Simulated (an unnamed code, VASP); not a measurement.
# Cross-check of BeSe between VASP and the unnamed code, part 2 of 2

One calculation is typed for both programs; each brings its own data sets. How far apart do they land? The cell is taken from a series of runs on this material, whose earlier steps may have relaxed, scaled, displaced or heated it; both programs get it as it stands.

VASP 6.6.1 and the unnamed code.

So far: Starting point; VASP: zone-centre phonons, PBE.

### Step 3. The unnamed code: zone-centre phonons, PBE

Level of this step: the unnamed code beside VASP: Kohn-Sham DFT, plane waves, PBE (unnamed code).

The unnamed code runs on its default PAW (the set named soft_2) files.

The same cell, functional and mesh now go to the unnamed code, which takes its cutoff from its data sets.

input.yaml

```yaml
crystal:
  lattice:
    - [0.0, 2.5888345889, 2.5888345889]
    - [2.5888345889, 0.0, 2.5888345889]
    - [2.5888345889, 2.5888345889, 0.0]
  atoms:
    - { symbol: Be, position: [0.0, 0.0, 0.0] }
    - { symbol: Se, position: [0.25, 0.25, 0.25] }
kpoints:
  mp_grid: { grid: [8, 8, 8] }
hamiltonian:
  xc: pbe
scf:
  occupations: { method: fixed }
output:
  eigenvalues: true
phonons:
  method: dfpt
  dielectric: true
  rigid_motions: translations
  qmesh: [4, 4, 4]
  temperatures: { t_max: 1000, t_step: 50 }
  qpath:
    path:
      - [[0.0, 0.0, 0.0], [-0.5, -0.5, 0.0], [-0.375, -0.375, 0.25]]
      - [[-0.375, 0.0, 0.375], [0.0, 0.0, 0.0], [0.0, 0.0, 0.5], [-0.5, -0.25, 0.25], [-0.5, -0.5, 0.0]]
    npoints: 10
```

The run is started by

```console
> dft run input.yaml --threads 2 --pin off --max-ram 5120MiB --backend cpu --events-out ev --progress --plain --runs-dir out
```

Numbers of over 12 decimals in the logs are rounded to 6 here.

Log:

```text
Warning: phonons: the dynamical matrix that this run interpolates holds no multipole term above the dipole-dipole one, and a site of this crystal is no centre of inversion, so its interpolated transverse optical and acoustic branches and sound speeds can stay off near Gamma, and the density of states and the thermodynamics with them. What a run solves at a wave vector of phonons.qpoints, Gamma apart, where the deck admits one, is free of this, and under fd what a larger phonons.supercell samples
Engine: dft, aarch64-unknown-linux-gnu
Pseudopotentials: kind: paw
Pseudopotential: Be, paw, valence charge 2, recommended cutoff 420 eV (normal), Be.paw
Pseudopotential: Se, paw, valence charge 16, recommended cutoff 420 eV (normal), Se.paw
Functional definition: PBE
  parameter kappa = 0.804
  parameter beta = 0.066725
  exchange = pbe_x(kappa = kappa, mu = beta*pi^2/3)
  correlation = pbe_c(beta = beta)
Crystal: 2 atoms, lattice volume = 34.701 Å³
Basis set: ecut = 420 eV, 645 PW (Γ), exchange–correlation on 50×50×50 points (8 copies of the dense FFT grid, shifted against one another)
Bands: 13, of which v1, the nominal top of the filled ones, is band 9 counted from 1 (8 counted from 0)
Symmetry: 24 space group operations
k-points: 95 of 512 (irreducible under 4 space group operations, time reversal used)
Non-local potential: Be, projectors of the file, l = 0: 2, l = 1: 2, l = 2: 1
Non-local potential: Se, projectors of the file, l = 0: 2, l = 1: 2, l = 2: 3, l = 3: 1
PAW form: soft (Blöchl's): semilocal exchange-correlation on the pseudo side does not see the compensation charge
PAW one-centre angular grid: Be, 110 points (default); XC on 64 Gauss nodes
PAW one-centre angular grid: Se, 590 points (default); XC on 64 Gauss nodes
Initial density: superposition of atomic densities (neutral atoms: chi_scale 0, normalization atom), corrected by the library's trained network
Initial wavefunctions: pseudopotential atomic-orbital guess
Functional: x = pbe(κ = 0.804, μ = 0.219515), c = pbe(β = 0.066725)
SCF iter   1: F=—  HF=-5563.437258 eV  |F-HF|=—  |Δ(HF+E_count)|=         —  Δρ=4.15e-4  dr2=2.00e-5  ethr=1.77e-3  ⟨swp⟩=5.0  Hψ=6517  notcnv=0  defer=172
preconditioner: auto → none  [insulator: Δε(μ)=2.672 eV  Ē_g=12.021 eV  n_scr=14 (ndim 8)  ℏωp=17.8 eV  f_vac=0.012  ε∞_Penn≈3.2]
SCF iter   2: F=—  HF=-5563.437255 eV  |F-HF|=—  |Δ(HF+E_count)|=   2.83e-6  Δρ=2.98e-4  dr2=2.92e-5  ethr=1.11e-7  ⟨swp⟩=2.1  Hψ=3003  notcnv=0  defer=178
SCF iter   3: F=—  HF=-5563.437264 eV  |F-HF|=—  |Δ(HF+E_count)|=   9.20e-6  Δρ=1.31e-4  dr2=1.92e-6  ethr=1.11e-7  ⟨swp⟩=3.0  Hψ=2090  notcnv=0  defer=160
SCF iter   4: F=—  HF=-5563.437277 eV  |F-HF|=—  |Δ(HF+E_count)|=   1.32e-5  Δρ=6.05e-5  dr2=1.66e-6  ethr=1.07e-8  ⟨swp⟩=2.0  Hψ=2045  notcnv=0  defer=4
SCF iter   5: F=—  HF=-5563.437277 eV  |F-HF|=—  |Δ(HF+E_count)|=   2.50e-7  Δρ=2.04e-5  dr2=1.97e-7  ethr=9.22e-9  ⟨swp⟩=2.5  Hψ=1779  notcnv=0  defer=11
SCF iter   6: F=—  HF=-5563.437277 eV  |F-HF|=—  |Δ(HF+E_count)|=   5.89e-8  Δρ=6.87e-6  dr2=2.53e-8  ethr=1.10e-9  ⟨swp⟩=2.7  Hψ=2042  notcnv=0  defer=19
SCF iter   7: F=—  HF=-5563.437277 eV  |F-HF|=—  |Δ(HF+E_count)|=   1.05e-8  Δρ=1.92e-6  dr2=2.05e-9  ethr=1.41e-10  ⟨swp⟩=3.0  Hψ=2087  notcnv=0  defer=19
SCF iter   8: F=—  HF=-5563.437277 eV  |F-HF|=—  |Δ(HF+E_count)|=  9.40e-10  Δρ=4.33e-7  dr2=1.05e-10  ethr=1.14e-11  ⟨swp⟩=3.0  Hψ=2098  notcnv=0  defer=19
SCF iter   9: F=-5563.437277 eV  HF=-5563.437277 eV  |F-HF|=2.73e-12  |Δ(HF+E_count)|=  5.00e-11  Δρ=6.68e-8  dr2=2.54e-12  ethr=1.00e-12  ⟨swp⟩=7.0  Hψ=6743  notcnv=0
SCF 1 converged in 9 iterations: F = -5563.437277 eV  dr2 = 2.54e-12
  greatest PAW one-centre occupation: 1.000 electrons in one spin orbital (limit 2), on the Se atom at site 1 (counted from 0), in its partial waves of l = 2
DFPT response loops at Γ: preconditioner auto → none (the input reference at scf.mixing.eps_inf says where Resta's filter doesn't serve); β = 0.50; Broyden in place of MSR1
── the response to a field inside a basis, on 8×8×8 k-points: an SCF that follows is theirs, and a resumed run solves both again ──
Bands: 10, of which v1, the nominal top of the filled ones, is band 9 counted from 1 (8 counted from 0)
k-points: 60 of 512 (irreducible under 6 space group operations, time reversal used)
Initial density: handed on by an earlier stage of this run
Initial wavefunctions: pseudopotential atomic-orbital guess (no wavefunctions were taken with the density)
Eigensolver: Dense (60 Hₖ)
SCF iter   1: F=—  HF=-5563.436348 eV  |F-HF|=—  |Δ(HF+E_count)|=         —  Δρ=7.67e-5  dr2=5.12e-7  ethr=1.00e-1
preconditioner: auto → none  [insulator: Δε(μ)=2.903 eV  Ē_g=9.809 eV  n_scr=14 (ndim 8)  ℏωp=17.8 eV  f_vac=0.012  ε∞_Penn≈4.3]
SCF iter   2: F=—  HF=-5563.436349 eV  |F-HF|=—  |Δ(HF+E_count)|=   1.05e-6  Δρ=4.08e-5  dr2=1.58e-7  ethr=2.84e-9
SCF iter   3: F=-5563.436349 eV  HF=-5563.436349 eV  |F-HF|=5.59e-8  |Δ(HF+E_count)|=   4.68e-7  Δρ=1.45e-5  dr2=2.43e-8  ethr=8.78e-10
SCF 1 converged in 3 iterations: F = -5563.436349 eV  dr2 = 2.43e-8
DFPT response loops at Γ: mixed as the last ones told, above
NSCF: frozen V_eff on 29 k-points
NSCF: frozen V_eff on 576 k-points
[...]
Internal energy: -5563.437277 eV  (E = F + TS)
E sigma→0 (E₀):  -5563.437277 eV
Fermi energy:    6.721959 eV
--- Per-component energies (eV) ---
  E_band       = -387.098425
  E_kinetic    = 138.761090
  E_local      = -2540.536558  (includes V_loc(G=0)·N_el)
  E_nonlocal   = -591.878247
  E_hartree    = 1253.572965
  E_xc         = -123.936656
  E_vxc        = -118.995336  (∫ρ·V_xc dr)
  E_paw        = -1970.422522  (= ΣΔE_a)
  E_vpaw       = 218.405310  (= ΣTr[D̂ρ^β])
  E_aug_tail   = -0.000539  (compensation charges beyond the density's cutoff)
  E_ewald      = -1728.996810
  E_smearing   = -0.000000  (= −TS)
  E_closure    = 0.000000  (closes the sum)
  Σ components = -5563.437277   (vs F -5563.437277, Δ=0.00e0)
--- Band table (eV; the first three rows and the last of 95) ---
  k-point 0: bands = [... 5 lower, -6.9533, 6.7220, 6.7220, 6.7220, 10.9450, 11.7462, 11.7462, 11.7462]
  k-point 1: bands = [... 5 lower, -6.8046, 5.4344, 6.5182, 6.5182, 11.2236, 12.0861, 12.0861, 12.7799]
  k-point 2: bands = [... 5 lower, -6.4012, 3.3891, 6.1157, 6.1157, 11.1478, 12.6242, 12.6242, 14.9338]
  k-point 94: bands = [... 5 lower, -5.1865, 2.3959, 3.0221, 3.5241, 12.8548, 13.7896, 14.1093, 14.6394]
--- Phonons (Γ-DFPT): 2 representative perturbations + reference, on 95 of 512 k-points (Σ response iterations 6) ---
  k mesh reduced under 4 symmetry operations, with k and −k counted as one. Each operation leaves every solved perturbation unchanged. A smaller set is not considered because the run solves the response to a homogeneous field
  ASR residual: 3.024e-5 → 0.000e0 eV/Å²; symmetrization residual: 4.160e-7 eV/Å²
  ASR residual per site (eV/Å²): 1.83e-5 3.02e-5
  Γ frequencies (cm⁻¹): 0.00 0.00 0.00 491.65 491.65 491.65
  ε∞ (high-frequency dielectric tensor):
        6.003098     0.000000    -0.000000
        0.000000     6.003098     0.000000
       -0.000000     0.000000     6.003098
  ε⁰ (static dielectric tensor: ions relaxed, cell fixed):
        7.788763     0.000000    -0.000000
        0.000000     7.788763     0.000000
       -0.000000     0.000000     7.788763
  ε⁰ − ε∞ (ionic part):
        1.785664     0.000000    -0.000000
        0.000000     1.785664     0.000000
       -0.000000     0.000000     1.785664
  softest optical mode at Γ: 491.65 cm⁻¹; the repairs (sum rule, projections) moved no ω² at Γ by more than (0.79 cm⁻¹)²
  Born effective charges Z* (e; rows j = field, columns β = displacement):
    site 0:
         1.56916    0.00000   -0.00000
        -0.00000    1.56916    0.00000
        -0.00000    0.00000    1.56916
    site 1:
        -1.56916   -0.00000    0.00000
         0.00000   -1.56916   -0.00000
         0.00000   -0.00000   -1.56916
  Z* charge neutrality: 1.333e-4 e pre-enforcement
  solved inside a basis spanned on kpoints, on 8×8×8 k-points, its susceptibility summed on 12×12×12: ε∞ is read to err by 1.5e-2, Z* by 1.7e-2 e (field_mesh: kpoints solves on kpoints); Z* is corrected for what the basis lacks
  optical modes at Γ without the LO–TO term, one row a degenerate level:
      ω (cm⁻¹)  modes    IR ((D/Å)²/amu)
        491.65      3            21.0677
  optical modes at Γ + LO–TO along q̂ = [1.0000, 0.0000, 0.0000]:
      ω (cm⁻¹)  modes    IR ((D/Å)²/amu)
        491.65      2            14.0451
        560.02      1             7.0226
  optical modes at Γ + LO–TO along q̂ = [0.0000, 1.0000, 0.0000]:
      ω (cm⁻¹)  modes    IR ((D/Å)²/amu)
        491.65      2            14.0451
        560.02      1             7.0226
  optical modes at Γ + LO–TO along q̂ = [0.0000, 0.0000, 1.0000]:
      ω (cm⁻¹)  modes    IR ((D/Å)²/amu)
        491.65      2            14.0451
        560.02      1             7.0226
--- Phonons (arbitrary-q DFPT): 8 irreducible q on the 4×4×4 mesh ---
  q = [0.0000, 0.0000, 0.0000] (star 1, of the zone-centre solve; hermiticity 1.16e-7, symmetrization 4.21e-13): -0.00 -0.00 0.00 491.65 491.65 491.65
  q = [0.0000, 0.0000, 0.2500] (star 8, 2 solved perturbations on 288 of 512 k-point pairs; hermiticity 4.11e-8, symmetrization 1.61e-12): 77.45 77.45 155.22 480.16 480.16 555.85
  q = [0.0000, 0.0000, -0.5000] (star 4, 2 solved perturbations on 150 of 512 k-point pairs; hermiticity 4.52e-8, symmetrization 2.97e-12): 100.59 100.59 216.31 476.38 476.38 552.39
  q = [0.0000, 0.2500, 0.2500] (star 6, 4 solved perturbations in 528 linear systems a pass and spin channel, the states on 164 of 512 k-point pairs; hermiticity 9.00e-8, symmetrization 3.15e-13): 106.87 106.87 156.87 460.72 460.72 575.29
  q = [0.0000, 0.2500, -0.5000] (star 24, 4 solved perturbations in 1600 linear systems a pass and spin channel, the states on 512 of 512 k-point pairs; hermiticity 3.09e-8, symmetrization 3.77e-13): 126.40 157.55 199.72 455.12 462.04 547.08
  q = [0.0000, 0.2500, -0.2500] (star 12, 4 solved perturbations in 904 linear systems a pass and spin channel, the states on 288 of 512 k-point pairs; hermiticity 5.63e-8, symmetrization 1.81e-13): 111.96 155.12 185.45 467.80 473.50 527.00
  q = [0.0000, -0.5000, -0.5000] (star 3, 4 solved perturbations in 308 linear systems a pass and spin channel, the states on 95 of 512 k-point pairs; hermiticity 5.37e-8, symmetrization 5.18e-13): 140.83 140.83 216.70 441.77 441.77 596.56
  q = [0.2500, -0.5000, -0.2500] (star 6, 4 solved perturbations in 502 linear systems a pass and spin channel, the states on 164 of 512 k-point pairs; hermiticity 3.90e-8, symmetrization 7.65e-13): 162.52 173.70 192.21 443.01 477.77 519.19
  sum rule: each row above includes the acoustic sum rule's correction from the zone centre's row sums; it moved no ω² by more than (0.74 cm⁻¹)²
  mesh force constants: q→R imaginary residual 1.25e-18; ASR residual 3.024e-5 → 0.000e0 eV/Å²; symmetrization residual 7.105e-15 eV/Å²
  interpolated dispersion: 63 rows × 6 modes
  density of states and harmonic sums: on the 24×24×24 q-mesh, interpolated from the force constants of a 4×4×4 supercell (with the dipole–dipole term)
  largest difference from the sums on the solved wave vectors: F 1.07e-2 eV, S 1.47e-5 and C_V 4.00e-6 eV/K
  zero-point energy: 0.118875 eV/cell   skipped modes (ω ≤ 0): 3   left out of the sums: 3.62e-5 of the cell's modes: C_V's classical limit lies that fraction below 3 k_B per atom; for a crystal, a wire or a layer, F and S can be off by more, and a phonons.interpolated_qmesh denser along its periods is the remedy for the sampling
[key lines of the parts left out:]
SCF converged after 9 iterations
Free energy (F): -5563.437277 eV
```

It took 2.4 min on 2 threads of Arm Neoverse V2, shared host.

The column dr2 measures how far the density is from self-consistency, as an energy; F and HF (Harris–Foulkes) agree once it is small.

### Step 4. Side by side

Known differences besides the potentials themselves: fixed occupations in the unnamed code, narrow Gaussian smearing in VASP; VASP's run holds the zone centre alone; VASP's response is taken on the typed mesh, the unnamed code refines its own for the field response alone; the data sets hold 18 valence electrons in the unnamed code (on its default PAW (the set named soft_2) files) and 8 in VASP; the cutoff is 420 eV in the unnamed code and 600 eV in VASP. Total energies have different zeros and are not compared.

The two programs side by side:

| quantity | unnamed code | VASP | difference |
| --- | --- | --- | --- |
| ε∞ xx | 6.00 | 6.06 | -0.99 % |
| ε∞ yy | 6.00 | 6.06 | -0.99 % |
| ε∞ zz | 6.00 | 6.06 | -0.99 % |
| Born charge of Be1 (mean of the diagonal) (e) | 1.57 | 1.57 | 0.00 |
| Born charge of Se2 (mean of the diagonal) (e) | -1.57 | -1.57 | 0.00 |
| optical mode 1 to 3 (cm⁻¹) | 491.6 | 493.8 | -0.43 % |

Modes are paired by rising frequency, not by their patterns, so a pair may set unlike modes beside each other; they are those without the splitting of longitudinal modes.

### Step 5. Summary of results

* r.m.s. difference of the optical zone-centre modes, each program's sorted by frequency (zone-centre phonons, PBE): 2.1 cm⁻¹
* difference in ε∞ xx (zone-centre phonons, PBE): -1.0 %

What this shows: The r.m.s. difference of the optical zone-centre modes, each program's sorted by frequency is 2.1 cm⁻¹ (zone-centre phonons, PBE). The data sets hold unlike numbers of valence electrons (18 in the unnamed code and 8 in VASP), so part of the differences may come from the potentials. Among the rows given in per cent, the largest difference of the zone-centre phonons, PBE pair is in ε∞ xx, -1.0 %. Such differences can come from data sets, numerical settings and the points named under the comparisons, not from the functional's error against experiment.

[Lines on the potential files, build, host, timing and source positions are cut from VASP's logs without a mark.]

[Logs are printed without paths, hosts, clocks, repeated set-up lines and the standing remarks that a program may print on its own settings, such as how far it seeks lower states.]

[Hosts, paths, dates, database ids (printed as entryN), source tags and the programs' standing remarks are cut or masked in the printed files.]

[VASP runs that did not converge can be left out without a line of their own.]
